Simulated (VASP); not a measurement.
# A VASP study of InSe (r2SCAN): structure first, properties next

What structure and properties does r2SCAN give InSe, and how near are they to the measured ones? The steps: relaxing cell and atoms (r2SCAN), second relaxation, single point with fields (r2SCAN), bands along the symmetry lines (r2SCAN), density of states (r2SCAN), vibrations at Γ (r2SCAN), electric field gradients (r2SCAN) and optical spectrum (r2SCAN). The start is a cell from a database of measured crystal structures.

Method: r2SCAN; plane waves and PAW (In_d, Se), in VASP 6.6.1.

**Measured values to reproduce.**

“Indium selenide: an insight into electronic band structure and surface excitations” (2017, pmc:5469805) reports for InSe, beta polytype, hexagonal, by X-ray diffraction (single crystal grown by modified Bridgman-Stockbarger method): lattice constant a (a = b) 4.005 ± 0.004 Å; lattice constant c 16.66 ± 0.004 Å.

This is a report of a sequence of runs, with most program output left out.

The database entry behind the starting cell differs from later determinations by our own check (c about 1.7 % long), so it need not match the best structure at ambient conditions.

## (1) Set-up

Before any relaxation, the start is as follows. The structure is hexagonal, space group P6_3/mmc (No. 194). Conventional cell: a = 4.050 Å, b = 4.050 Å, c = 16.930 Å, α = 90.00°, β = 90.00°, γ = 120.00°. Nearest to In lie 3 Se at 2.52 Å. Se has 3 In at 2.52 Å nearest. Farther neighbours and most contacts between anions are not listed.

## (2) Relaxing cell and atoms (r2SCAN)

The start need not lie at this functional's minimum. ISIF = 3 frees volume, shape and positions, and EDIFFG sets the threshold on forces and stress at which the search stops. r2SCAN adds the kinetic-energy density, costs more than a GGA and is run with LASPH.

File INCAR:

```
SYSTEM = InSe
PREC = Accurate
ENCUT = 400
EDIFF = 1E-06
NELM = 100
ISMEAR = 0
SIGMA = 0.05
LREAL = .FALSE.
ALGO = Normal
METAGGA = R2SCAN
LASPH = .TRUE.
NBANDS = 47
LORBIT = 11
LWAVE = .FALSE.
LCHARG = .FALSE.
KPAR = 4
IBRION = 2
NSW = 60
ISIF = 3
EDIFFG = -0.01
```

File POSCAR:

```
InSe
1.0
    4.0500000000      0.0000000000      0.0000000000
   -2.0250000000      3.5074028853      0.0000000000
    0.0000000000      0.0000000000     16.9300000000
In Se
4 4
Direct
    0.3333333333      0.6666666667      0.1570000000
    0.6666666667      0.3333333333      0.6570000000
    0.3333333333      0.6666666667      0.3430000000
    0.6666666667      0.3333333333      0.8430000000
    0.3333333333      0.6666666667      0.6020000000
    0.6666666667      0.3333333333      0.1020000000
    0.3333333333      0.6666666667      0.8980000000
    0.6666666667      0.3333333333      0.3980000000
```

File KPOINTS:

```
Automatic mesh
0
Gamma
6 6 2
0 0 0
```

PAW data sets: In_d and Se (PBE family, release 64).

Run with:

```sh
> mpirun -np 4 vasp_std
```

It took 21 min on 4 MPI ranks of Intel Xeon 6975P-C (Granite Rapids), shared host; peak memory 1.4 GiB; 69 min of CPU time.

The gap is read on the k-mesh alone, so it is an upper bound where the band edges lie off the mesh. The bonds form layers, held to each other by dispersion, which r2SCAN holds only at short range, so the spacing between them may come out too wide. The PAW data sets were made with PBE, which is usual practice but a small mismatch for other functionals. The run keeps the 24 symmetry operations of its start, so it cannot find a distortion of lower symmetry.

Step by step:

| step | energy less that of the first step (eV) | largest force (eV/Å) | pressure (GPa) | volume (Å³) |
| --- | --- | --- | --- | --- |
| 1 | 0.0000 | 2.8853 | 5.94 | 240.49 |
| 2 | -0.9243 | 0.4199 | -4.84 | 280.93 |
| 3 | -1.2698 | 0.8925 | -2.17 | 265.54 |
| 4 | -1.5488 | 0.3311 | -1.12 | 253.63 |
| 5 | -1.5977 | 0.1652 | -0.25 | 246.82 |
| 6 | -1.6846 | 0.1899 | 0.56 | 241.91 |
| 7 | -1.6950 | 0.2027 | 1.00 | 239.44 |
| 8 | -1.7075 | 0.1679 | -0.53 | 244.73 |
| 9 | -1.7147 | 0.0404 | 0.02 | 242.74 |
| 10 | -1.7147 | 0.0431 | 0.04 | 242.67 |
| 11 | -1.7151 | 0.0295 | 0.03 | 242.82 |
| 12 | -1.7151 | 0.0362 | 0.01 | 243.03 |
| 13 | -1.7152 | 0.0335 | 0.00 | 242.94 |
| 14 | -1.7154 | 0.0296 | 0.02 | 243.01 |
| 15 | -1.7162 | 0.0176 | 0.05 | 243.23 |
| 16 | -1.7171 | 0.0061 | 0.11 | 243.67 |
| 17 | -1.7170 | 0.0489 | 0.26 | 244.53 |
| 18 | -1.7174 | 0.0246 | 0.19 | 244.06 |
| 19 | -1.7178 | 0.0192 | 0.13 | 244.46 |
| 20 | -1.7182 | 0.0087 | -0.03 | 245.65 |
| 21 | -1.7183 | 0.0022 | -0.01 | 245.64 |

| conventional cell, symmetrised | before | after | change |
| --- | --- | --- | --- |
| a (Å) | 4.050 | 4.046 | -0.1 % |
| b (Å) | 4.050 | 4.046 | -0.1 % |
| c (Å) | 16.930 | 17.330 | +2.4 % |
| volume (Å³/atom) | 30.06 | 30.71 | +2.1 % |

The atoms that moved most (Å, as changes of fractional coordinates times the final cell):

| atom | dx | dy | dz | length |
| --- | --- | --- | --- | --- |
| In3 | 0.000 | 0.000 | -0.213 | 0.213 |
| In1 | 0.000 | 0.000 | 0.213 | 0.213 |
| In2 | 0.000 | 0.000 | 0.213 | 0.213 |
| In4 | 0.000 | 0.000 | -0.213 | 0.213 |
| Se8 | 0.000 | 0.000 | 0.092 | 0.092 |
| Se6 | 0.000 | 0.000 | -0.092 | 0.092 |
| Se7 | 0.000 | 0.000 | 0.092 | 0.092 |
| Se5 | 0.000 | 0.000 | -0.092 | 0.092 |

The relaxed structure:

```cif
data_structure
_symmetry_space_group_name_H-M 'P 1'
_symmetry_Int_Tables_number 1
_cell_length_a 4.0457
_cell_length_b 4.0457
_cell_length_c 17.3296
_cell_angle_alpha 90.000
_cell_angle_beta 90.000
_cell_angle_gamma 120.000
_cell_volume 245.64
loop_
_atom_site_label
_atom_site_type_symbol
_atom_site_fract_x
_atom_site_fract_y
_atom_site_fract_z
_atom_site_occupancy
In1 In 0.33333 0.66667 0.16929 1
In2 In 0.66667 0.33333 0.66929 1
In3 In 0.33333 0.66667 0.33071 1
In4 In 0.66667 0.33333 0.83071 1
Se5 Se 0.33333 0.66667 0.59668 1
Se6 Se 0.66667 0.33333 0.09668 1
Se7 Se 0.33333 0.66667 0.90332 1
Se8 Se 0.66667 0.33333 0.40332 1
```

Numbers from this step:

```
electrons                       : 76
bands                           : 47
irreducible k-points            : 14
symmetry operations             : 24
free energy (TOTEN)             : -152.9454 eV
Fermi energy                    : 3.572 eV
pressure                        : -0.01292 GPa
metallic                        : no
valence top at k                : 0, 0, 0
conduction bottom at k          : 0, 0, 0
least direct gap at k           : 0, 0, 0
SCF cycles over all ionic steps : 172
gap on the k-mesh               : 0.8960 eV
least direct gap on the k-mesh  : 0.8960 eV
```

It ends with a largest force of 0.002 eV/Å and a pressure of -0.01 GPa. The volume lies +2.1 % from that of the database's start.

## (3) Second relaxation

A relaxation keeps the plane waves of the cell it began with, so it is repeated from the new cell, on a basis made for it.

INCAR is that of step 2.

File POSCAR:

```
InSe
1.0
    4.0456733163      0.0000000000      0.0000000000
   -2.0228366581      3.5036558673      0.0000000000
    0.0000000000      0.0000000000     17.3295951899
In Se
4 4
Direct
    0.3333333333      0.6666666667      0.1692908046
    0.6666666667      0.3333333333      0.6692908046
    0.3333333333      0.6666666667      0.3307091954
    0.6666666667      0.3333333333      0.8307091954
    0.3333333333      0.6666666667      0.5966798969
    0.6666666667      0.3333333333      0.0966798969
    0.3333333333      0.6666666667      0.9033201031
    0.6666666667      0.3333333333      0.4033201031
```

KPOINTS is that of step 2.

Run with:

```sh
> mpirun -np 4 vasp_std
```

The job ended after 2.5 min (4 MPI ranks; peak memory 1.4 GiB; 8 min of CPU time).

Little changed from the start: no atom moved by 0.005 Å and no cell edge by 0.1 %.

This step gave:

```yaml
free_energy_toten: -152.9485 eV
fermi_energy: 3.574 eV
pressure: -2.64e-4 GPa
scf_cycles_over_all_ionic_steps: 20
gap_on_the_k_mesh: 0.9010 eV
least_direct_gap_on_the_k_mesh: 0.9010 eV
```

It ends with a largest force of 0.008 eV/Å and a pressure of 0.00 GPa. The volume moved by under 0.01 %, so the volume is settled.

## (4) Single point with fields (r2SCAN)

The relaxed cell gets a fresh self-consistent run, on a basis set for its own volume, to fix the density and to check the remaining stress.

Changes to INCAR since step 3:

```diff
@@ -14,7 +14,5 @@
 LWAVE = .FALSE.
-LCHARG = .FALSE.
-KPAR = 4
-IBRION = 2
-NSW = 60
-ISIF = 3
-EDIFFG = -0.01
+LCHARG = .TRUE.
+ISIF = 2
+LELF = .TRUE.
+LVHAR = .TRUE.
```

File POSCAR:

```
InSe
1.0
    4.0446722194      0.0000000000      0.0000000000
   -2.0223361096      3.5027888919      0.0000000000
    0.0000000000      0.0000000000     17.3387310529
In Se
4 4
Direct
    0.3333333333      0.6666666667      0.1692873167
    0.6666666667      0.3333333333      0.6692873167
    0.3333333333      0.6666666667      0.3307126833
    0.6666666667      0.3333333333      0.8307126833
    0.3333333333      0.6666666667      0.5966781567
    0.6666666667      0.3333333333      0.0966781567
    0.3333333333      0.6666666667      0.9033218433
    0.6666666667      0.3333333333      0.4033218433
```

KPOINTS is that of step 3.

Run with:

```sh
> mpirun -np 4 vasp_std
```

Run time: 91 s. Hardware: 4 MPI ranks; peak memory 0.79 GiB.

This step gave:

| Property | Result |
| --- | --- |
| SCF cycles | 15 |
| bands | 48 |
| pressure | 0.002189 GPa |
| gap on the k-mesh | 0.9007 eV |
| least direct gap on the k-mesh | 0.9007 eV |

Valence electrons inside each PAW sphere by angular momentum. Sphere charges, by row:

| atom | s (e) | p (e) | d (e) | tot (e) |
| --- | --- | --- | --- | --- |
| In1 | 0.848 | 0.689 | 9.884 | 11.42 |
| In2 | 0.848 | 0.689 | 9.884 | 11.42 |
| In3 | 0.848 | 0.689 | 9.884 | 11.42 |
| In4 | 0.848 | 0.689 | 9.884 | 11.42 |
| Se5 | 1.466 | 2.387 | 0.022 | 3.874 |
| Se6 | 1.466 | 2.387 | 0.022 | 3.874 |
| Se7 | 1.466 | 2.387 | 0.022 | 3.874 |
| Se8 | 1.466 | 2.387 | 0.022 | 3.874 |

Electrostatic potential energy in the ac plane at fractional y = 0.333, with atoms of In and Se within 0.2 Å of it. With pseudopotentials it is smooth inside the atoms' cores, unlike the true potential.

Ten even steps from '_' (-67 eV) to '@' (5 eV), each cell a mean:
```
@@@@@@@@@@@@@@@@@@@@@@@@@@@@
@@@@@@@@@@@@@@@@@@@@@@@@@@@@
@@@@@@@@@@@@@@%%##**##%%@@@@
@@@@@@@@@@@@**::______..++%%
@@@@@@@@@@@@##--______::**%%
@@@@@@@@@@@@@@%%%%##%%%%@@@@
@@@@@@@@@@@@@@%%**++**##%%@@
@@@@@@@@@@@@**::________++%%
@@@@@@@@@@@@##==......--**%%
@@@@@@@@@@@@@@@@%%%%%%%%@@@@
@@@@@@@@@@@@@@@@@@@@@@@@@@@@
@@@@@@@@@@@@@@@@@@@@@@@@@@@@
@@@@@@@@@@@@@@@@@@@@@@@@@@@@
@@@@@@@@@@@@%%++--==--==##@@
@@@@@@@@@@@@##==--==----**%%
@@@@%%@@@@@@@@%%##**##%%@@@@
@@@@@@@@@@@@@@@@@@@@@@@@@@@@
@@@@@@@@@@@@@@@@@@@@@@@@@@@@
@@@@@@@@@@@@@@@@@@@@@@@@@@@@
@@@@%%@@@@@@@@@@@@@@@@@@@@@@
@@@@@@@@@@@@%%##++++++**%%@@
@@@@@@@@@@@@##----++==::**%%
@@@@@@@@@@@@%%##++==++**%%@@
@@@@@@@@@@@@@@@@@@@@@@@@@@@@
```
Columns run along a (4.0 Å; values clipped at the 3rd and 97th percentile), rows up along c (17.3 Å). Atoms in or near the plane, at fractional coordinates: In at (0.67, 0.67), In at (0.67, 0.83), Se at (0.67, 0.10), Se at (0.67, 0.40).

Valence density in the ac plane at fractional y = 0.333, with atoms of In and Se within 0.2 Å of it. It is the smooth field of the valence electrons, not physical close to the nuclei.

Ten steps, logarithmic in the rise over the least value, from '_' (0.02 × 1e0 e/Å³) to '@' (8.83 × 1e0 e/Å³), each cell a mean:
```
____________________________
..::::::::....__________....
::::::::::::::::--====--::::
::::::::::::==**@@@@@@##++--
....____..::==**%%@@%%##==::
__________..::::--==----::..
__________..::--++++++==::..
..........::==##@@@@@@%%++--
::::::::::::--**%%%%%%**==--
::::--::::::::::::::::::::::
....::......______________..
____________________________
____________..::::----::....
..______..::--============::
::......::--======::--====--
::::::::::::----======----::
..::::::....................
..........__________________
..........__________________
..::::::::......::::::......
::::::::::::--==========----
::......::--====--__--====--
..______....--==========--::
____________....::::::....__
```
Columns run along a (4.0 Å), rows up along c (17.3 Å). Atoms in or near the plane, at fractional coordinates: In at (0.67, 0.67), In at (0.67, 0.83), Se at (0.67, 0.10), Se at (0.67, 0.40).

ELF in the ac plane at fractional y = 0.333, with atoms of In and Se within 0.2 Å of it. It is the smooth field of the valence electrons, not physical close to the nuclei.

Values, 24 rows by 14 columns, each cell a mean:
```
0.21 0.33 0.40 0.37 0.24 0.13 0.05 0.03 0.03 0.04 0.04 0.03 0.04 0.09
0.60 0.69 0.72 0.71 0.63 0.48 0.24 0.12 0.07 0.07 0.07 0.09 0.20 0.39
0.62 0.69 0.71 0.71 0.65 0.50 0.28 0.22 0.22 0.22 0.22 0.21 0.25 0.41
0.35 0.45 0.49 0.48 0.38 0.26 0.27 0.21 0.07 0.05 0.06 0.14 0.27 0.25
0.21 0.16 0.14 0.15 0.20 0.23 0.31 0.26 0.13 0.09 0.11 0.20 0.31 0.26
0.26 0.09 0.03 0.05 0.21 0.39 0.47 0.47 0.46 0.46 0.46 0.47 0.47 0.44
0.24 0.10 0.04 0.06 0.20 0.34 0.39 0.40 0.38 0.36 0.37 0.39 0.40 0.37
0.21 0.21 0.21 0.21 0.22 0.22 0.30 0.21 0.06 0.05 0.05 0.13 0.30 0.25
0.44 0.55 0.59 0.57 0.48 0.32 0.26 0.23 0.13 0.10 0.12 0.20 0.26 0.27
0.64 0.71 0.73 0.72 0.67 0.54 0.30 0.19 0.18 0.18 0.18 0.18 0.26 0.44
0.54 0.64 0.69 0.67 0.57 0.41 0.18 0.08 0.04 0.04 0.04 0.06 0.15 0.31
0.10 0.18 0.23 0.21 0.12 0.06 0.04 0.08 0.14 0.17 0.15 0.10 0.05 0.04
0.14 0.04 0.01 0.02 0.10 0.29 0.56 0.72 0.82 0.85 0.83 0.77 0.61 0.40
0.49 0.18 0.04 0.09 0.40 0.69 0.85 0.88 0.85 0.81 0.83 0.87 0.86 0.77
0.52 0.25 0.13 0.17 0.45 0.70 0.83 0.82 0.66 0.52 0.62 0.78 0.84 0.78
0.28 0.20 0.19 0.19 0.25 0.42 0.65 0.73 0.75 0.74 0.74 0.75 0.68 0.53
0.22 0.24 0.26 0.25 0.23 0.22 0.23 0.27 0.31 0.33 0.32 0.29 0.24 0.22
0.33 0.42 0.46 0.44 0.36 0.24 0.10 0.05 0.03 0.03 0.03 0.04 0.09 0.18
0.30 0.37 0.40 0.39 0.32 0.23 0.11 0.07 0.06 0.06 0.06 0.06 0.10 0.18
0.21 0.22 0.24 0.23 0.21 0.24 0.33 0.41 0.47 0.48 0.47 0.44 0.35 0.27
0.35 0.21 0.17 0.18 0.30 0.52 0.74 0.79 0.76 0.73 0.75 0.79 0.76 0.63
0.54 0.25 0.10 0.16 0.47 0.72 0.84 0.83 0.66 0.51 0.61 0.78 0.85 0.79
0.41 0.13 0.03 0.06 0.33 0.63 0.83 0.88 0.89 0.89 0.89 0.89 0.85 0.73
0.07 0.02 0.02 0.02 0.05 0.15 0.37 0.54 0.69 0.73 0.70 0.61 0.41 0.23
```
Columns run along a (4.0 Å), rows up along c (17.3 Å). Atoms in or near the plane, at fractional coordinates: In at (0.67, 0.67), In at (0.67, 0.83), Se at (0.67, 0.10), Se at (0.67, 0.40).

In this run the pressure is 0.00 GPa, small enough to go on.

## (5) Bands along the symmetry lines (r2SCAN)

Levels along the symmetry lines show where the bands peak and cross; KPOINTS_OPT computes them in the converged potential.

File INCAR:

```
SYSTEM = InSe
PREC = Accurate
ENCUT = 400
EDIFF = 1E-06
NELM = 100
ISMEAR = 0
SIGMA = 0.05
LREAL = .FALSE.
ALGO = Normal
METAGGA = R2SCAN
LASPH = .TRUE.
NBANDS = 59
LORBIT = 11
LWAVE = .FALSE.
LCHARG = .FALSE.
KPAR = 4
```

POSCAR is that of step 4.

KPOINTS is that of step 4.

File KPOINTS_OPT:

```
Line mode
12
Line-mode
Reciprocal
  0.00000000   0.00000000   0.00000000 GAMMA
  0.50000000   0.00000000   0.00000000 M

  0.50000000   0.00000000   0.00000000 M
  0.33333333   0.33333333   0.00000000 K

  0.33333333   0.33333333   0.00000000 K
  0.00000000   0.00000000   0.00000000 GAMMA

  0.00000000   0.00000000   0.00000000 GAMMA
  0.00000000   0.00000000   0.50000000 A

  0.00000000   0.00000000   0.50000000 A
  0.50000000   0.00000000   0.50000000 L

  0.50000000   0.00000000   0.50000000 L
  0.33333333   0.33333333   0.50000000 H

  0.33333333   0.33333333   0.50000000 H
  0.00000000   0.00000000   0.50000000 A

  0.50000000   0.00000000   0.50000000 L
  0.50000000   0.00000000   0.00000000 M

  0.33333333   0.33333333   0.00000000 K
  0.33333333   0.33333333   0.50000000 H
```

Run with:

```sh
> mpirun -np 4 vasp_std
```

Wall time 9.8 min (4 MPI ranks); peak memory 1.7 GiB; 32 min of CPU time.

Spin-orbit coupling is off here; with elements this heavy it splits and shifts levels by tenths of an eV or more.

Numbers from this step:

| Quantity | Value |
| --- | --- |
| SCF cycles | 14 |
| bands | 59 |
| Fermi energy | 3.529 eV |
| pressure | 0.02112 GPa |
| least gap on mesh and path | 0.9006 eV |
| least direct gap on mesh and path | 0.9006 eV |

Electronic bands along the path, in eV, zero at the valence-band top; v1 is the highest filled band, c1 the lowest empty one:

| point | v4 | v3 | v2 | v1 | c1 | c2 | c3 | c4 |
| --- | --- | --- | --- | --- | --- | --- | --- | --- |
| Γ | -1.23 | -1.15 | -1.15 | 0.00 | 0.90 | 1.89 | 2.57 | 2.60 |
| 0.45 of the way | -1.72 | -1.58 | -0.86 | -0.43 | 2.37 | 2.50 | 2.57 | 2.95 |
| M | -2.07 | -2.07 | -1.84 | -1.37 | 1.67 | 1.69 | 2.19 | 2.31 |
| 0.55 of the way | -2.27 | -1.93 | -1.84 | -1.40 | 2.27 | 2.28 | 2.39 | 2.87 |
| K | -2.04 | -2.04 | -1.69 | -1.69 | 1.97 | 2.39 | 2.89 | 2.89 |
| 0.45 of the way | -2.26 | -1.88 | -0.85 | -0.84 | 2.64 | 2.76 | 2.90 | 3.02 |
| Γ | -1.23 | -1.15 | -1.15 | 0.00 | 0.90 | 1.89 | 2.57 | 2.60 |
| 0.45 of the way | -1.15 | -1.15 | -1.11 | -0.22 | 1.10 | 1.80 | 2.58 | 2.59 |
| A | -1.17 | -1.17 | -0.69 | -0.69 | 1.50 | 1.50 | 2.59 | 2.59 |
| 0.45 of the way | -1.63 | -1.63 | -0.60 | -0.60 | 2.38 | 2.38 | 2.79 | 2.79 |
| L | -2.13 | -2.13 | -1.60 | -1.60 | 1.88 | 1.88 | 2.02 | 2.02 |
| 0.45 of the way | -2.08 | -2.08 | -1.58 | -1.58 | 2.23 | 2.23 | 2.51 | 2.51 |
| H | -2.20 | -2.20 | -1.59 | -1.59 | 2.16 | 2.16 | 2.80 | 2.80 |
| 0.55 of the way | -1.99 | -1.99 | -0.66 | -0.66 | 2.66 | 2.66 | 3.10 | 3.10 |
| A | -1.17 | -1.17 | -0.69 | -0.69 | 1.50 | 1.50 | 2.59 | 2.59 |
| jump to L | -2.13 | -2.13 | -1.60 | -1.60 | 1.88 | 1.88 | 2.02 | 2.02 |
| 0.45 of the way | -2.12 | -2.09 | -1.76 | -1.45 | 1.72 | 1.82 | 2.07 | 2.21 |
| M | -2.07 | -2.07 | -1.84 | -1.37 | 1.67 | 1.69 | 2.19 | 2.31 |
| jump to K | -2.04 | -2.04 | -1.69 | -1.69 | 1.97 | 2.39 | 2.89 | 2.89 |
| 0.55 of the way | -2.13 | -2.13 | -1.63 | -1.63 | 2.03 | 2.30 | 2.84 | 2.84 |
| H | -2.20 | -2.20 | -1.59 | -1.59 | 2.16 | 2.16 | 2.80 | 2.80 |

Of the projections kept (In, Se), the largest for each band there; the rest of the weight can lie on other orbitals:

| point | v4 | v3 | v2 | v1 | c1 | c2 | c3 | c4 |
| --- | --- | --- | --- | --- | --- | --- | --- | --- |
| Γ | Se 0.84 | Se 0.86 | Se 0.86 | Se 0.76 | In 0.52 | Se 0.59 | In 0.68 | In 0.72 |
| M | Se 0.79 | Se 0.82 | In 0.51 | Se 0.51 | In 0.52 | In 0.66 | Se 0.51 | In 0.60 |
| K | Se 0.85 | Se 0.85 | In 0.61 | In 0.61 | In 0.58 | In 0.50 | In 0.61 | In 0.61 |
| Γ | Se 0.84 | Se 0.86 | Se 0.86 | Se 0.76 | In 0.52 | Se 0.59 | In 0.68 | In 0.72 |
| A | Se 0.86 | Se 0.86 | Se 0.70 | Se 0.70 | Se 0.56 | Se 0.56 | In 0.69 | In 0.69 |
| L | Se 0.78 | Se 0.78 | In 0.50 | In 0.50 | In 0.55 | In 0.55 | In 0.60 | In 0.60 |

The path finds the gap of the mesh within 0.02 eV, so the mesh comes close to both band edges.

(Continued in part 2 of 2.)

[Lines on the potential files, build, host, timing and source positions are cut from VASP's logs without a mark.]

[Logs are printed without paths, hosts, clocks, repeated set-up lines and the standing remarks that a program may print on its own settings, such as how far it seeks lower states.]

[Hosts, paths, dates, database ids (printed as entryN), source tags and the programs' standing remarks are cut or masked in the printed files.]

[A measured line is paired with the nearest computed mode of its activity, which favours agreement.]

[In band tables of VASP the shares of atoms and orbitals are scaled to a sum of 1 inside the atoms' spheres.]
